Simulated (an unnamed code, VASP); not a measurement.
# MoS2: VASP beside the unnamed code, part 2 of 2

Wanted: the spread between two codes on one cell, functional and k mesh. The cell is taken from a series of runs on this material, whose earlier steps may have relaxed, scaled, displaced or heated it; both programs get it as it stands.

VASP 6.6.1 and the unnamed code.

So far: Starting point; VASP: single point, HSE06.

### 3. The unnamed code: single point, HSE06

Level of this step: the unnamed code beside VASP: Kohn-Sham DFT, plane waves, HSE06 (unnamed code).

The unnamed code runs on its PAW soft_1 files.

The same cell, functional and mesh now go to the unnamed code, which takes its cutoff from its data sets.

File input.yaml:

```yaml
crystal:
  lattice:
    - [3.1999355961, 0.0, 0.0]
    - [-1.599967798, 2.7712255167, 0.0]
    - [0.0, 0.0, 28.529256399]
  atoms:
    - { symbol: Mo, position: [0.6666666667, 0.3333333333, 0.0] }
    - { symbol: Mo, position: [0.3333333333, 0.6666666667, 0.7904317918] }
    - { symbol: Mo, position: [0.3333333333, 0.6666666667, 0.2095682082] }
    - { symbol: S, position: [0.3333333333, 0.6666666667, 0.0535538339] }
    - { symbol: S, position: [0.6666666667, 0.3333333333, 0.8440042015] }
    - { symbol: S, position: [0.6666666667, 0.3333333333, 0.2630337508] }
    - { symbol: S, position: [0.3333333333, 0.6666666667, 0.9464461661] }
    - { symbol: S, position: [0.6666666667, 0.3333333333, 0.7369662492] }
    - { symbol: S, position: [0.6666666667, 0.3333333333, 0.1559957985] }
kpoints:
  mp_grid: { grid: [6, 6, 1] }
  band_path:
    path:
      - [0.0, 0.0, 0.0]
      - [0.5, 0.0, 0.0]
      - [0.33333333, 0.33333333, 0.0]
      - [0.0, 0.0, 0.5]
      - [0.5, 0.0, 0.5]
      - [0.33333333, 0.33333333, 0.5]
    npoints: 1
hamiltonian:
  xc: hse06
  pseudopotentials: { kind: paw, paw: { folder: soft_1 } }
scf:
  occupations: { method: fixed }
  n_extra_bands: 7
output:
  eigenvalues: true
```

The run is started by

```bash
dft run input.yaml --threads 3 --pin off --max-ram 92160MiB --backend cuda --events-out ev --progress --plain --runs-dir out --devices 1 --max-vram 13GiB
```

Numbers of over 12 decimals in the logs are rounded to 6 here.

The program printed:

```text
scf.n_extra_bands = 7 over 39 filled bands (N_el = 78.0): the run solves 46 bands
GPUs: using 1 of 1 available (devices: 1).
Engine: dft, x86_64-unknown-linux-gnu
Pseudopotentials: kind: paw
Pseudopotential: Mo, paw, valence charge 14, recommended cutoff 420 eV (normal), soft_1/Mo.paw
Pseudopotential: S, paw, valence charge 6, recommended cutoff 420 eV (normal), soft_1/S.paw
Functional definition: HSE06
  parameter a = 0.25
  parameter omega = 0.11/bohr
  exchange = pbe_x - a*pbe_x_sr(omega) + a*exact_x_sr(omega)
  correlation = pbe_c
davidson cushion auto → on  (no smearing: the cushion is to keep the highest requested band from converging to the state above it; pin scf.eigensolver.cushion to override)
device memory: the entry about to start is reckoned to put 3.9 GiB on a device that reports 31.2 GiB free (of which the cap on the GPU budget leaves the run 13.0 GiB)
GPU FFT provider: cuFFT
GPU libraries: cuBLAS 13.8.2, cuFFT 12.4.0, cuSOLVER 12.3.4
Crystal: 9 atoms, lattice volume = 252.990 Å³
Basis set: ecut = 420 eV, 5015 PW (Γ)
Bands: 46, of which v1, the nominal top of the filled ones, is band 39 counted from 1 (38 counted from 0)
Symmetry: 12 space group operations
Space group: P-6m2 (ITA 187), of the structure as read, at distance tolerance 6.3e-5 Å
k-points: 7 of 36 (time reversal used)
Non-local potential: Mo, projectors of the file, l = 0: 3, l = 1: 2, l = 2: 2, l = 3: 1
Non-local potential: S, projectors of the file, l = 0: 2, l = 1: 2, l = 2: 1
PAW form: soft (Blöchl's): semilocal exchange-correlation on the pseudo side does not see the compensation charge
PAW frozen core: Mo, regenerated for the run's functional, and the local potential with it (the file was generated under x = pbe(κ = 0.804, μ = 0.219515), c = pbe(β = 0.066725))
PAW frozen core: S, regenerated for the run's functional, and the local potential with it (the file was generated under x = pbe(κ = 0.804, μ = 0.219515), c = pbe(β = 0.066725))
PAW one-centre angular grid: Mo, 590 points (default); XC on 64 Gauss nodes
PAW one-centre angular grid: S, 110 points (default); XC on 64 Gauss nodes
Initial density: superposition of atomic densities (neutral atoms: chi_scale 0, normalization atom)
Initial wavefunctions: pseudopotential atomic-orbital guess
GPU buffer pool allocated for 110592 grid points (all kernels)
GPU transforms: local potential and band sums: pruned to the plane-wave sphere, on 24×24×192
Functional: x = pbe(κ = 0.804, μ = 0.219515), c = pbe(β = 0.066725), warm-up for x = pbe(κ = 0.804, μ = 0.219515) + 0.25 (exact − pbe) at short range (hse, ω = 0.207870 Å⁻¹), c = pbe(β = 0.066725); HSE06 as pw.x's `hse` composes it (authors' and Libxc's form: `xc: wpbeh`)
iter 1 solved again at ethr=2.55e-2 eV; its pass at ethr=1.00e-1 eV (dr2=1.99e1 eV) is discarded
SCF iter   1: F=—  HF=-20292.766624 eV  |F-HF|=—  |Δ(HF+E_count)|=         —  Δρ=7.10e-2  dr2=1.98e1  ethr=2.55e-2  ⟨swp⟩=2.4  Hψ=1712  notcnv=0
preconditioner: auto → none  [insulator: Δε(μ)=0.895 eV  Ē_g=8.507 eV  n_scr=20 (ndim 8)  ℏωp=17.2 eV  f_vac=0.360]
SCF iter   2: F=—  HF=-20297.524093 eV  |F-HF|=—  |Δ(HF+E_count)|=    4.76e0  Δρ=1.01e-1  dr2=7.08e1  ethr=2.54e-2  ⟨swp⟩=4.0  Hψ=994  notcnv=0  recentre
SCF iter   3: F=—  HF=-20289.116917 eV  |F-HF|=—  |Δ(HF+E_count)|=    8.41e0  Δρ=3.39e-2  dr2=4.26e0  ethr=2.54e-2  ⟨swp⟩=3.4  Hψ=847  notcnv=0
iter 4 solved again at ethr=1.09e-4 eV; its pass at ethr=5.46e-3 eV (dr2=8.51e-2 eV) is discarded
SCF iter   4: F=—  HF=-20288.369977 eV  |F-HF|=—  |Δ(HF+E_count)|=   7.47e-1  Δρ=8.52e-3  dr2=9.18e-2  ethr=1.09e-4  ⟨swp⟩=3.3  Hψ=1646  notcnv=0
SCF iter   5: F=—  HF=-20288.379510 eV  |F-HF|=—  |Δ(HF+E_count)|=   9.53e-3  Δρ=3.09e-3  dr2=2.12e-1  ethr=1.09e-4  ⟨swp⟩=4.3  Hψ=825  notcnv=0  defer=1
SCF iter   6: F=—  HF=-20288.362211 eV  |F-HF|=—  |Δ(HF+E_count)|=   1.73e-2  Δρ=1.40e-3  dr2=3.59e-2  ethr=1.09e-4  ⟨swp⟩=3.4  Hψ=806  notcnv=0
SCF iter   7: F=—  HF=-20288.359437 eV  |F-HF|=—  |Δ(HF+E_count)|=   2.77e-3  Δρ=7.57e-4  dr2=2.70e-3  ethr=4.60e-5  ⟨swp⟩=2.9  Hψ=732  notcnv=0
SCF iter   8: F=—  HF=-20288.359187 eV  |F-HF|=—  |Δ(HF+E_count)|=   2.50e-4  Δρ=4.31e-4  dr2=2.27e-4  ethr=3.46e-6  ⟨swp⟩=3.1  Hψ=777  notcnv=0
[...]
SCF 1 stopped early in 9 iterations: F = -20288.359138 eV  dr2 = 3.48e-5
  greatest PAW one-centre occupation: 0.999 electrons in one spin orbital (limit 2), on the Mo atom at site 2 (counted from 0), in its partial waves of l = 0
device memory: the entry about to start is reckoned to put 4.5 GiB on a device that reports 31.1 GiB free (of which the cap on the GPU budget leaves the run 13.0 GiB)
GPU FFT provider: cuFFT
GPU libraries: cuBLAS 13.8.2, cuFFT 12.4.0, cuSOLVER 12.3.4
Initial density: handed on by an earlier stage of this run
Initial wavefunctions: those handed on with the density
GPU buffer pool allocated for 110592 grid points (all kernels)
GPU transforms: local potential and band sums: pruned to the plane-wave sphere, on 24×24×192
Functional: x = pbe(κ = 0.804, μ = 0.219515) + 0.25 (exact − pbe) at short range (hse, ω = 0.207870 Å⁻¹), c = pbe(β = 0.066725); HSE06 as pw.x's `hse` composes it (authors' and Libxc's form: `xc: wpbeh`)
Exchange kernel: α = 0.2500, screened, ω = 0.2079 Å⁻¹, Wigner–Seitz truncation, v(0) = 1044.6139 eV·Å³, q-mesh 6×6×1, nearest image of the exchange supercell L = 19.20 Å, pair-density grid 15×15×125, without the augmentation charges, whose exchange is taken in its separable form by FFT convolution over the k-point mesh (sized by the pseudopotential files, 20×20×192 at the most), smooth part of the exact exchange by density-matrix convolution in up to 4.31 GiB of GPU memory as planned if the GPU has room (build and FFT work areas not counted)
Frozen-core exchange: fock
[...]
preconditioner: auto → none  [insulator: Δε(μ)=1.179 eV  Ē_g=9.003 eV  n_scr=20 (ndim 8)  ℏωp=17.2 eV  f_vac=0.366]
[...]
SCF iter   7: F=—  HF=-20297.405663 eV  |F-HF|=—  |Δ(HF+E_count)|=   3.00e-5  Δρ=2.99e-4  dr2=5.63e-4  ethr=2.68e-7  ⟨swp⟩=3.4  Hψ=850  notcnv=0
SCF iter   8: F=—  HF=-20297.405568 eV  |F-HF|=—  |Δ(HF+E_count)|=   9.51e-5  Δρ=1.01e-4  dr2=6.85e-5  ethr=2.68e-7  ⟨swp⟩=3.0  Hψ=788  notcnv=0
SCF iter   9: F=-20297.405557 eV  HF=-20297.405557 eV  |F-HF|=1.42e-7  |Δ(HF+E_count)|=   1.12e-5  Δρ=1.18e-5  dr2=8.78e-6  ethr=7.68e-8  ⟨swp⟩=3.0  Hψ=785  notcnv=0
SCF 2 stopped early in 9 iterations: F = -20297.405557 eV  dr2 = 8.78e-6
hybrid outer 1: dexx = +3.612e-2 eV, tail = 8.24e-5 eV
GPU FFT provider: cuFFT
GPU libraries: cuBLAS 13.8.2, cuFFT 12.4.0, cuSOLVER 12.3.4
GPU buffer pool allocated for 110592 grid points (all kernels)
GPU transforms: local potential and band sums: pruned to the plane-wave sphere, on 24×24×192
Exchange kernel: α = 0.2500, screened, ω = 0.2079 Å⁻¹, Wigner–Seitz truncation, v(0) = 1044.6139 eV·Å³, q-mesh 6×6×1, nearest image of the exchange supercell L = 19.20 Å, pair-density grid 15×15×125, without the augmentation charges, whose exchange is taken in its separable form by FFT convolution over the k-point mesh (sized by the pseudopotential files, 20×20×192 at the most), smooth part of the exact exchange by density-matrix convolution in up to 4.31 GiB of GPU memory as planned if the GPU has room (build and FFT work areas not counted)
Frozen-core exchange: fock
SCF iter   1: F=—  HF=-20297.405579 eV  |F-HF|=—  |Δ(HF+E_count)|=         —  Δρ=6.42e-5  dr2=1.14e-5  ethr=5.28e-7  ⟨swp⟩=3.3  Hψ=757  notcnv=0
preconditioner: auto → none  [insulator: Δε(μ)=1.114 eV  Ē_g=8.885 eV  n_scr=20 (ndim 8)  ℏωp=17.2 eV  f_vac=0.366]
SCF iter   2: F=—  HF=-20297.405577 eV  |F-HF|=—  |Δ(HF+E_count)|=   1.99e-6  Δρ=1.77e-5  dr2=4.18e-6  ethr=1.26e-8  ⟨swp⟩=3.0  Hψ=790  notcnv=0
SCF iter   3: F=—  HF=-20297.405598 eV  |F-HF|=—  |Δ(HF+E_count)|=   2.12e-5  Δρ=2.18e-5  dr2=8.90e-7  ethr=1.61e-9  ⟨swp⟩=4.9  Hψ=996  notcnv=0
iter 4 solved again at ethr=1.96e-11 eV; its pass at ethr=9.37e-10 eV (dr2=1.53e-8 eV) is discarded
SCF iter   4: F=—  HF=-20297.405598 eV  |F-HF|=—  |Δ(HF+E_count)|=   2.72e-7  Δρ=2.91e-6  dr2=9.66e-7  ethr=1.96e-11  ⟨swp⟩=3.6  Hψ=1642  notcnv=0
SCF iter   5: F=—  HF=-20297.405602 eV  |F-HF|=—  |Δ(HF+E_count)|=   3.92e-6  Δρ=9.31e-6  dr2=2.71e-7  ethr=1.96e-11  ⟨swp⟩=6.3  Hψ=1246  notcnv=0
SCF iter   6: F=-20297.405603 eV  HF=-20297.405603 eV  |F-HF|=4.21e-8  |Δ(HF+E_count)|=   7.11e-7  Δρ=4.88e-6  dr2=6.26e-8  ethr=1.96e-11  ⟨swp⟩=6.0  Hψ=1166  notcnv=0
SCF 3 converged in 6 iterations: F = -20297.405603 eV  dr2 = 6.26e-8
hybrid outer 2: dexx = +4.328e-5 eV, tail = 1.76e-7 eV, Δε = 3.84e-3 eV (about 1.55e-4 eV left of the loop's levels)
device memory: the entry about to start is reckoned to put 1.4 GiB on a device that reports 31.1 GiB free (of which the cap on the GPU budget leaves the run 13.0 GiB)
NSCF: frozen V_eff on 6 k-points
hybrid SCF converged: 2 outer / 15 inner (+9 warm-up), last move |dexx| = 4.33e-5 eV, tail = 1.76e-7 eV
Stability not checked: this state was not tested for a lower state beside it, because the functional holds exact exchange (a hybrid, or Hartree-Fock), whose exchange loop this test does not read (fock_operator; see scf.lower_state_search)
Free energy (F): -20297.405604 eV
Frozen-core exchange: fock
Harris-Foulkes:  -20297.405604 eV  (|F-HF|=4.21e-8)
Internal energy: -20297.405604 eV  (E = F + TS)
E sigma→0 (E₀):  -20297.405604 eV
Fermi energy:    4.748251 eV
--- Per-component energies (eV) ---
  E_band       = -1069.425782
  E_kinetic    = 1897.953792
  E_local      = -50754.663219  (includes V_loc(G=0)·N_el)
  E_nonlocal   = 642.671579
  E_hartree    = 24478.262693
  E_xc         = -854.704701
  E_vxc        = -924.994016  (∫ρ·V_xc dr)
  E_exx        = -193.299112  (= α·E_x^exact, valence–valence)
  E_paw        = -13306.527467  (= ΣΔE_a)
  E_vpaw       = -500.337777  (= ΣTr[D̂ρ^β])
  E_aug_tail   = 0.000133  (compensation charges beyond the density's cutoff)
  E_ewald      = 17794.778536
  E_core_change = -1.877837  (= ΣΔE_core)
  E_smearing   = -0.000000  (= −TS)
  E_closure    = -0.000000  (closes the sum)
  Σ components = -20297.405604   (vs F -20297.405604, Δ=-3.64e-12)
--- Band table (eV; the first three rows and the last of 7) ---
  k-point 0: bands = [... 35 lower, 2.9086, 3.7743, 4.4029, 4.7483, 7.3392, 7.3392, 7.3608, 7.3608, ... 3 higher]
  k-point 1: bands = [... 35 lower, 3.0817, 3.5394, 3.7651, 3.8342, 6.8772, 7.0131, 7.1243, 7.1617, ... 3 higher]
  k-point 2: bands = [... 35 lower, 2.3046, 2.7005, 2.8337, 2.9130, 6.6503, 6.7345, 6.7442, 6.8096, ... 3 higher]
  k-point 6: bands = [... 35 lower, 1.6106, 3.7829, 3.8529, 3.9186, 5.8637, 5.8676, 5.8678, 7.4182, ... 3 higher]
```

The job ended after 31 s (1 × NVIDIA H100 80GB HBM3 (shared by up to 6 runs) with 3 threads of AMD EPYC 7R13 (Zen 3), shared host; peak memory 1.5 GiB).

In the SCF lines HF is the Harris–Foulkes energy and dr2 the Hartree energy of the density residual, in eV; the loop may stop once dr2 is under the threshold and the program's other checks hold. Hψ counts applications of the Hamiltonian.

### 4. Side by side

Known differences besides the potentials themselves: exact exchange at q = 0 is treated differently, which shows on coarse meshes; VASP keeps PBE cores, the unnamed code makes them for the functional; fixed occupations in the unnamed code, narrow Gaussian smearing in VASP; the cutoff is 420 eV in the unnamed code and 400 eV in VASP; VASP takes a coarser grid for exact exchange (PRECFOCK = Fast). Total energies have different zeros and are not compared.

The two programs side by side:

```tsv
quantity	unnamed code	VASP	difference
gap on the k mesh (eV)	1.115	1.138	-0.022
```

A gap on the mesh is an upper bound, since the band edges may lie between its points.

### 5. What came out

```yaml
difference_in_gap_on_the_k_mesh_single_point_hse06: -0.022 eV
```

The difference in gap on the k mesh is -0.022 eV (single point, HSE06), within the 0.08 eV picked in this series as the mark of a large difference. Such differences can come from data sets, numerical settings and the points named under the comparisons, not from the functional's error against experiment.

[Lines on the potential files, build, host, timing and source positions are cut from VASP's logs without a mark.]

[Logs are printed without paths, hosts, clocks, repeated set-up lines and the standing remarks that a program may print on its own settings, such as how far it seeks lower states.]

[Hosts, paths, dates, database ids (printed as entryN), source tags and the programs' standing remarks are cut or masked in the printed files.]

[VASP runs that did not converge can be left out without a line of their own.]
